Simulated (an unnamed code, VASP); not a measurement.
# Cross-check of ZrO2 between VASP and the unnamed code, part 2 of 3

One calculation is typed for both programs; each brings its own data sets. How far apart do they land? The cell is taken from a series of runs on this material, whose earlier steps may have relaxed, scaled, displaced or heated it; both programs get it as it stands.

VASP 6.6.1 and the unnamed code.

So far: Set-up; VASP: zone-centre phonons, LDA.

### Step 2. VASP: zone-centre phonons, LDA (continued)

Level of this step: LDA; plane waves and PAW (O, Zr_sv) (VASP).

From OUTCAR (step 2):

```text
ion  position               nearest neighbor table
   1  0.000  0.500  0.222-   5 2.07   5 2.07   6 2.23   6 2.23
   2  0.000  0.500  0.722-   6 2.07   6 2.07   5 2.23   5 2.23
   3  0.500  0.000  0.278-   6 2.07   6 2.07   5 2.23   5 2.23
   4  0.500  0.000  0.778-   5 2.07   5 2.07   6 2.23   6 2.23
   5  0.000  0.000  0.000-   1 2.07   4 2.07   1 2.07   4 2.07   3 2.23   2 2.23   3 2.23   2 2.23
                             6 3.51   6 3.51   6 3.51   6 3.51   6 3.51   6 3.51   6 3.51   6 3.51
   6  0.500  0.500  0.500-   2 2.07   3 2.07   3 2.07   2 2.07   1 2.23   4 2.23   1 2.23   4 2.23
                             5 3.51   5 3.51   5 3.51   5 3.51   5 3.51   5 3.51   5 3.51   5 3.51

  LATTYP: Found a simple tetragonal cell.
 ALAT       =     3.4966340679
 C/A-ratio  =     1.4228854636

 Subroutine GETGRP returns: Found 16 space group operations
 (whereof  8 operations were pure point group operations)

The static configuration has the point symmetry D_2d.
 The point group associated with its full space group is D_4h.

 Found     60 irreducible k-points:

   k-points           NKPTS =     60   k-points in BZ     NKDIM =     60   number of bands    NBANDS=     30

   dimension x,y,z NGX =    28 NGY =   28 NGZ =   40
   dimension x,y,z NGXF=    56 NGYF=   56 NGZF=   80

   ENCUT  =  600.0 eV  44.10 Ry    6.64 a.u.   6.98  6.98  9.94*2*pi/ulx,y,z

   NELECT =      48.0000    total number of electrons

 k-points in reciprocal lattice and weights: Automatic mesh
   0.00000000  0.00000000  0.00000000       0.003
   0.12500000  0.00000000  0.00000000       0.010
   0.25000000  0.00000000  0.00000000       0.010
   0.37500000  0.00000000  0.00000000       0.010
   0.50000000  0.00000000  0.00000000       0.005
   0.12500000  0.12500000  0.00000000       0.010
   0.25000000  0.12500000  0.00000000       0.021
   0.37500000  0.12500000  0.00000000       0.021
   0.50000000  0.12500000  0.00000000       0.010
[...]
0.50000000  0.37500000  0.50000000       0.010
   0.50000000  0.50000000  0.50000000       0.003

 average (electrostatic) potential at core
       1 -66.8631       2 -66.8631       3 -66.8631       4 -66.8631       5 -74.2029
       6 -74.2029

 Eigenvectors and eigenvalues of the dynamical matrix
 ----------------------------------------------------

   1 f  =   21.657976 THz   136.081075 2PiTHz  722.432311 cm-1    89.570151 meV
             X         Y         Z           dx          dy          dz
      0.000000  1.748317  1.105194     0.000000   -0.000000   -0.500000
      0.000000  1.748317  3.592849    -0.000000   -0.000000    0.500000
      1.748317  0.000000  1.382460    -0.000000    0.000000   -0.500000
      1.748317  0.000000  3.870115     0.000000   -0.000000    0.500000
      0.000000  0.000000  0.000000     0.000000   -0.000000    0.000000
      1.748317  1.748317  2.487655     0.000000    0.000000    0.000000

   2 f  =   20.453231 THz   128.511439 2PiTHz  682.246340 cm-1    84.587727 meV
             X         Y         Z           dx          dy          dz
      0.000000  1.748317  1.105194    -0.008752    0.690213   -0.000000
      0.000000  1.748317  3.592849     0.116592   -0.051811    0.000000
      1.748317  0.000000  1.382460     0.008752   -0.690213   -0.000000
      1.748317  0.000000  3.870115    -0.116592    0.051811   -0.000000
      0.000000  0.000000  0.000000     0.014184   -0.083968    0.000000
      1.748317  1.748317  2.487655    -0.014184    0.083968   -0.000000

   3 f  =   20.453231 THz   128.511439 2PiTHz  682.246340 cm-1    84.587727 meV
             X         Y         Z           dx          dy          dz
      0.000000  1.748317  1.105194     0.051811    0.116592    0.000000
      0.000000  1.748317  3.592849    -0.690213   -0.008752    0.000000
      1.748317  0.000000  1.382460    -0.051811   -0.116592    0.000000
      1.748317  0.000000  3.870115     0.690213    0.008752   -0.000000
      0.000000  0.000000  0.000000    -0.083968   -0.014184   -0.000000
      1.748317  1.748317  2.487655     0.083968    0.014184   -0.000000

   4 f  =   19.120835 THz   120.139748 2PiTHz  637.802394 cm-1    79.077383 meV
             X         Y         Z           dx          dy          dz
      0.000000  1.748317  1.105194    -0.000000    0.000000    0.492105
      0.000000  1.748317  3.592849     0.000000   -0.000000   -0.492105
      1.748317  0.000000  1.382460     0.000000   -0.000000   -0.492105
      1.748317  0.000000  3.870115    -0.000000    0.000000    0.492105
      0.000000  0.000000  0.000000     0.000000   -0.000000   -0.125158
      1.748317  1.748317  2.487655     0.000000   -0.000000    0.125158

   5 f  =   16.187307 THz   101.707850 2PiTHz  539.950442 cm-1    66.945293 meV
             X         Y         Z           dx          dy          dz
      0.000000  1.748317  1.105194    -0.064703   -0.052139   -0.000000
      0.000000  1.748317  3.592849    -0.004804   -0.702175   -0.000000
      1.748317  0.000000  1.382460     0.064703    0.052139    0.000000
      1.748317  0.000000  3.870115     0.004804    0.702175    0.000000
      0.000000  0.000000  0.000000    -0.000432    0.004689   -0.000000
      1.748317  1.748317  2.487655     0.000432   -0.004689    0.000000

   6 f  =   16.187307 THz   101.707850 2PiTHz  539.950442 cm-1    66.945293 meV
             X         Y         Z           dx          dy          dz
      0.000000  1.748317  1.105194    -0.702175    0.004804   -0.000000
      0.000000  1.748317  3.592849    -0.052139    0.064703   -0.000000
      1.748317  0.000000  1.382460     0.702175   -0.004804    0.000000
      1.748317  0.000000  3.870115     0.052139   -0.064703    0.000000
      0.000000  0.000000  0.000000    -0.004689   -0.000432   -0.000000
      1.748317  1.748317  2.487655     0.004689    0.000432    0.000000

   7 f  =   13.657804 THz    85.814510 2PiTHz  455.575287 cm-1    56.484111 meV
             X         Y         Z           dx          dy          dz
      0.000000  1.748317  1.105194    -0.102175    0.085884    0.000000
      0.000000  1.748317  3.592849     0.654072   -0.013416    0.000000
      1.748317  0.000000  1.382460    -0.102175    0.085884   -0.000000
      1.748317  0.000000  3.870115     0.654072   -0.013416   -0.000000
      0.000000  0.000000  0.000000    -0.230815   -0.030307    0.000000
      1.748317  1.748317  2.487655    -0.230815   -0.030307    0.000000

   8 f  =   13.657804 THz    85.814510 2PiTHz  455.575287 cm-1    56.484111 meV
             X         Y         Z           dx          dy          dz
      0.000000  1.748317  1.105194    -0.013416   -0.654072   -0.000000
      0.000000  1.748317  3.592849     0.085884    0.102175   -0.000000
      1.748317  0.000000  1.382460    -0.013416   -0.654072   -0.000000
      1.748317  0.000000  3.870115     0.085884    0.102175   -0.000000
      0.000000  0.000000  0.000000    -0.030307    0.230815    0.000000
      1.748317  1.748317  2.487655    -0.030307    0.230815   -0.000000

   9 f  =   11.003321 THz    69.135905 2PiTHz  367.031284 cm-1    45.506059 meV
             X         Y         Z           dx          dy          dz
      0.000000  1.748317  1.105194     0.000000    0.000000    0.088500
      0.000000  1.748317  3.592849    -0.000000   -0.000000   -0.088500
      1.748317  0.000000  1.382460     0.000000    0.000000   -0.088500
      1.748317  0.000000  3.870115    -0.000000   -0.000000    0.088500
      0.000000  0.000000  0.000000     0.000000   -0.000000    0.695942
      1.748317  1.748317  2.487655    -0.000000    0.000000   -0.695942

  10 f  =   10.721773 THz    67.366888 2PiTHz  357.639856 cm-1    44.341671 meV
             X         Y         Z           dx          dy          dz
      0.000000  1.748317  1.105194     0.000000    0.000000   -0.430241
      0.000000  1.748317  3.592849    -0.000000   -0.000000   -0.430241
      1.748317  0.000000  1.382460     0.000000    0.000000   -0.430241
      1.748317  0.000000  3.870115    -0.000000   -0.000000   -0.430241
      0.000000  0.000000  0.000000     0.000000   -0.000000    0.360257
      1.748317  1.748317  2.487655    -0.000000    0.000000    0.360257

  11 f  =    7.140646 THz    44.866001 2PiTHz  238.186309 cm-1    29.531325 meV
             X         Y         Z           dx          dy          dz
      0.000000  1.748317  1.105194    -0.250220    0.004695   -0.000000
      0.000000  1.748317  3.592849    -0.001952    0.601848   -0.000000
      1.748317  0.000000  1.382460    -0.250220    0.004695    0.000000
      1.748317  0.000000  3.870115    -0.001952    0.601848    0.000000
      0.000000  0.000000  0.000000     0.105234   -0.253117    0.000000
      1.748317  1.748317  2.487655     0.105234   -0.253117    0.000000

  12 f  =    7.140646 THz    44.866001 2PiTHz  238.186309 cm-1    29.531325 meV
             X         Y         Z           dx          dy          dz
      0.000000  1.748317  1.105194     0.601848    0.001952   -0.000000
      0.000000  1.748317  3.592849     0.004695    0.250220   -0.000000
      1.748317  0.000000  1.382460     0.601848    0.001952    0.000000
      1.748317  0.000000  3.870115     0.004695    0.250220    0.000000
      0.000000  0.000000  0.000000    -0.253117   -0.105234   -0.000000
      1.748317  1.748317  2.487655    -0.253117   -0.105234    0.000000

  13 f  =    6.440000 THz    40.463712 2PiTHz  214.815268 cm-1    26.633687 meV
             X         Y         Z           dx          dy          dz
      0.000000  1.748317  1.105194     0.000000    0.000000    0.500000
      0.000000  1.748317  3.592849    -0.000000    0.000000    0.500000
      1.748317  0.000000  1.382460     0.000000   -0.000000   -0.500000
      1.748317  0.000000  3.870115     0.000000    0.000000   -0.500000
      0.000000  0.000000  0.000000     0.000000    0.000000    0.000000
      1.748317  1.748317  2.487655    -0.000000   -0.000000    0.000000
    [... 43 further lines ...]
      0.000000  0.000000  0.000000     0.568613    0.217584    0.000000
      1.748317  1.748317  2.487655     0.568613    0.217584    0.000000

 MACROSCOPIC STATIC DIELECTRIC TENSOR IONIC CONTRIBUTION
 ------------------------------------------------------
          24.268906     0.000000     0.000000
           0.000000    24.268906     0.000000
           0.000000     0.000000    15.681567
 ------------------------------------------------------

 ELASTIC MODULI CONTR FROM IONIC RELAXATION (kBar)
 Direction    XX          YY          ZZ          XY          YZ          ZX
 --------------------------------------------------------------------------------
 XX        -812.7709    417.7958   -468.2358      0.0000     -0.0000     -0.0000
 YY         417.7958   -812.7709   -468.2358      0.0000     -0.0000     -0.0000
 ZZ        -468.2358   -468.2358  -1110.1700      0.0000     -0.0000     -0.0000
 XY           0.0000      0.0000      0.0000      0.0000      0.0000      0.0000
 YZ          -0.0000     -0.0000     -0.0000      0.0000   -658.0440     -0.0000
 ZX          -0.0000     -0.0000     -0.0000      0.0000     -0.0000   -685.4904
 --------------------------------------------------------------------------------

 PIEZOELECTRIC TENSOR IONIC CONTR  for field in x, y, z        (C/m^2)
          XX          YY          ZZ          XY          YZ          ZX
  --------------------------------------------------------------------------------
  x    -0.00000    -0.00000    -0.00000     0.00000     0.00000     0.00000
  y     0.00000     0.00000     0.00000     0.00000     0.00000    -0.00000
  z     0.00000     0.00000     0.00000     0.00000    -0.00000     0.00000
```

(Part 2 of 3 ends here.)

[Lines on the potential files, build, host, timing and source positions are cut from VASP's logs without a mark.]

[Logs are printed without paths, hosts, clocks, repeated set-up lines and the standing remarks that a program may print on its own settings, such as how far it seeks lower states.]

[Hosts, paths, dates, database ids (printed as entryN), source tags and the programs' standing remarks are cut or masked in the printed files.]

[VASP runs that did not converge can be left out without a line of their own.]
